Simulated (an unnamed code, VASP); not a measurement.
# Cross-check of Si31Se (substitutional Se in Si) between VASP and the unnamed code, part 2 of 2

Wanted: the spread between two codes on one cell, functional and k mesh. The cell is taken from a series of runs on this material, whose earlier steps may have relaxed, scaled, displaced or heated it; both programs get it as it stands.

VASP 6.6.1 and the unnamed code.

So far: Set-up; the unnamed code: single point, HSE06.

In doubt: a hybrid run on one k-point (step 2), which bears on gaps, levels and energies.

### Step 3. VASP: single point, HSE06

Level of this step: HSE06; plane waves and PAW (Si, Se) (VASP).

The same cell, functional, mesh and smearing now go to VASP, with its own data sets.

Lines of VASP's logs that name or quote its potential files are left out.

The run reads the wave functions of an earlier VASP run, which isn't shown here.

The input, INCAR:

```
SYSTEM = Si31Se
PREC = Accurate
ENCUT = 400
EDIFF = 1E-06
NELM = 100
ISMEAR = -1
SIGMA = 0.01
LREAL = Auto
ALGO = Normal
LHFCALC = .TRUE.
AEXX = 0.25
GGA = PE
HFSCREEN = 0.208
LASPH = .TRUE.
NBANDS = 87
PRECFOCK = Fast
LORBIT = 11
LWAVE = .FALSE.
LCHARG = .FALSE.
ISIF = 2
```

The input, POSCAR:

```
Si31Se
1.0
   -5.4697832448      5.4697832448      5.4697832448
    5.4697832448     -5.4697832448      5.4697832448
    5.4697832448      5.4697832448     -5.4697832448
Si Se
31 1
Direct
    0.9996718270      0.0001022404      0.5005632279
    0.9967310605      0.2467793058      0.2472494480
    0.9996620552      0.5000936032      0.0005601243
    0.0025851399      0.7497089689      0.7501713188
    0.2463491643      0.9971684549      0.2472527396
    0.2463469962      0.2467807952      0.9976512497
    0.2500520364      0.5000939316      0.7538781590
    0.2500592611      0.7533972264      0.5005662724
    0.4996688547      0.0000971996      0.0005707877
    0.4996628093      0.2504761311      0.7538815914
    0.4996678694      0.7534063148      0.2509621482
    0.7492648644      0.0030022202      0.7501620396
    0.7529699851      0.2504861505      0.5005685606
    0.7529734378      0.5001064571      0.2509626558
    0.7492631694      0.7496928457      0.0034784353
    0.9994191678      0.9998526558      0.2511724201
    0.9994124348      0.2507050138      0.0003190436
    0.9998968554      0.5000981708      0.7514182962
    0.9999089137      0.7509590428      0.5005644236
    0.2502853173      0.9998567368      0.0003311820
    0.2488137219      0.2492440298      0.7499566757
    0.2307991835      0.5000850556      0.5005647019
    0.2488099711      0.7494729449      0.2497102066
    0.4996630971      0.0003219517      0.7514230170
    0.4996561020      0.2312179973      0.5005719207
    0.4996586126      0.5000920167      0.2317086692
    0.4996601693      0.7509495561      0.0008050346
    0.7505270438      0.0003345915      0.5005633849
    0.7490411019      0.2492507903      0.2497178018
    0.7505176621      0.5000885087      0.0008014076
    0.7685134223      0.7689403839      0.7694153738
    0.4996566483      0.5000786576      0.5005653122
```

The input, KPOINTS:

```
Automatic mesh
0
Gamma
1 1 1
0 0 0
```

PAW data sets: Si and Se (PBE family, release 64).

Command:

```console
> export OMP_NUM_THREADS=3
> mpirun -np 1 vasp_gam
```

Numbers of over 12 decimals in the logs are rounded to 6 here.

Output:

```text
[banner, memory and clock lines left out]
running    1 mpi-ranks, on    1 nodes
[...]
Offloading initialized ...    1 GPUs detected
[...]
LDA part: xc-table for (Slater+PW92), standard interpolation
 found WAVECAR, reading the header
 POSCAR, INCAR and KPOINTS ok, starting setup
[...]
reading WAVECAR
 the WAVECAR file was read successfully
 initial charge from wavefunction
 entering main loop
       N       E                     dE             d eps       ncg     rms          rms(c)
DAV:   1    -0.195026739632E+03   -0.19503E+03   -0.60475E+00   174   0.753E+00    0.136E+01
DAV:   2    -0.195067222475E+03   -0.40483E-01   -0.13201E-01   204   0.109E+00    0.877E+00
DAV:   3    -0.195059680293E+03    0.75422E-02   -0.68423E-03   197   0.215E-01    0.523E+00
DAV:   4    -0.195056542529E+03    0.31378E-02   -0.14485E-03   189   0.963E-02    0.303E+00
[...]
DAV:   9    -0.195054906990E+03    0.95914E-05   -0.46633E-06   165   0.579E-03    0.179E-01
DAV:  10    -0.195054905334E+03    0.16559E-05   -0.16176E-06   108   0.353E-03    0.103E-01
DAV:  11    -0.195054905762E+03   -0.42799E-06   -0.73833E-07   101   0.243E-03
   1 F= -.19505491E+03 E0= -.19505491E+03  d E =-.879705E-13
```

Hardware: 1 × NVIDIA H100 80GB HBM3 (shared with other runs) with 1 MPI rank × 3 threads of AMD EPYC 7R13 (Zen 3), shared host.

OUTCAR, selected parts (step 3):

```text
  Total       -4.4522058     -4.4494715     -4.4511609     -0.0253767     -0.0373016     -0.0247599
  in kB      -10.8972138    -10.8905213    -10.8946563     -0.0621119     -0.0912994     -0.0606023
  external PRESSURE =     -10.8941305 kB  Pullay stress =       0.0000000 kB

 POSITION                                       TOTAL-FORCE (eV/Angst)
 -----------------------------------------------------------------------------------
     -2.72946      8.20540      2.73058         0.000993      0.000337     -0.000625
     -2.74967      5.45447      5.44933         0.075183     -0.008985     -0.008136
     -2.72947      2.73559      8.20027         0.001048      0.000473     -0.000828
      8.18988      0.01667      0.01161         0.074944      0.009109      0.009223
      5.45924     -2.75440      5.44935        -0.009637      0.075809     -0.008393
      5.45931      5.45456     -2.75963        -0.009448     -0.009120      0.076689
      5.49123      2.75588     -0.02041         0.007495     -0.076289     -0.008197
      5.49114     -0.01516      2.75070         0.008357     -0.009394     -0.075226
     -2.72943      2.73567      2.73049         0.001145      0.000087     -0.000838
      2.76057      5.48657     -0.02047        -0.076911      0.008347     -0.007835
      2.76060     -0.01519      5.48134        -0.076819     -0.009319      0.009346
      0.02133      8.18512      0.01151         0.008330      0.076128      0.009522
     -0.01048      5.48648      2.75069        -0.009643      0.009018     -0.075181
     -0.01042      2.75584      5.48136        -0.010256     -0.075681      0.009570
[...]
-----------------------------------------------------------------------------------
    total drift:                                0.029095      0.003682     -0.024491

  FREE ENERGIE OF THE ION-ELECTRON SYSTEM (eV)
  ---------------------------------------------------
  free  energy   TOTEN  =      -195.0549057621 eV

  energy  without entropy=     -195.0549057621  energy(sigma->0) =     -195.05490576

[... 3 further parts left out ...]
[key lines of the parts left out:]
E-fermi :   5.8809
```

The run ends at a pressure of -1.09 GPa, with forces up to 0.68 eV/Å.

### Step 4. Side by side

Known differences besides the potentials themselves: exact exchange at q = 0 is treated differently, which shows on coarse meshes; VASP keeps PBE cores, the unnamed code makes them for the functional; the data sets hold 140 valence electrons in the unnamed code (on its default PAW (the set named soft_2) files) and 130 in VASP; the cutoff is 420 eV in the unnamed code and 400 eV in VASP (PREC = Accurate, projectors in real space); VASP takes a coarser grid for exact exchange (PRECFOCK = Fast). Total energies have different zeros and are not compared.

Both answers:

```
              quantity  unnamed  VASP  difference
gap on the k mesh (eV)   0.946  1.006      -0.060
```

Forces on 8 of the 32 atoms, those with the largest forces and the largest differences (eV/Å; atoms numbered as in POSCAR):

```csv
atom,"unnamed code x, y, z","VASP x, y, z"
Si16,"-0.278, -0.278, 0.150","-0.279, -0.279, 0.150"
Si18,"-0.279, -0.150, 0.279","-0.279, -0.150, 0.279"
Si22,"0.389, -0.390, -0.389","0.391, -0.392, -0.392"
Si24,"-0.150, -0.279, 0.279","-0.150, -0.279, 0.279"
Si25,"-0.390, 0.389, -0.389","-0.394, 0.393, -0.392"
Si26,"-0.389, -0.390, 0.390","-0.393, -0.393, 0.394"
Si31,"0.390, 0.389, 0.390","0.392, 0.393, 0.393"
Se32,"0.000, 0.000, 0.000","0.011, 0.002, -0.009"
```

The forces differ by 2.2 meV/Å r.m.s., which is 1.1 % of the r.m.s. force of 0.205 eV/Å (both taken over all components). A gap on the mesh is an upper bound, since the band edges may lie between its points.

### Step 5. Results

```yaml
r_m_s_force_difference_single_point_hse06: 1.1 % of the r.m.s. force
difference_in_gap_on_the_k_mesh_single_point_hse06: -0.060 eV
```

The difference in gap on the k mesh is -0.060 eV (single point, HSE06), within the 0.08 eV picked in this series as the mark of a large difference. The data sets hold unlike numbers of valence electrons (140 in the unnamed code and 130 in VASP), so part of the differences may come from the potentials. Such differences can come from data sets, numerical settings and the points named under the comparisons, not from the functional's error against experiment.

[Lines on the potential files, build, host, timing and source positions are cut from VASP's logs without a mark.]

[Logs are printed without paths, hosts, clocks, repeated set-up lines and the standing remarks that a program may print on its own settings, such as how far it seeks lower states.]

[Hosts, paths, dates, database ids (printed as entryN), source tags and the programs' standing remarks are cut or masked in the printed files.]

[VASP runs that did not converge can be left out without a line of their own.]
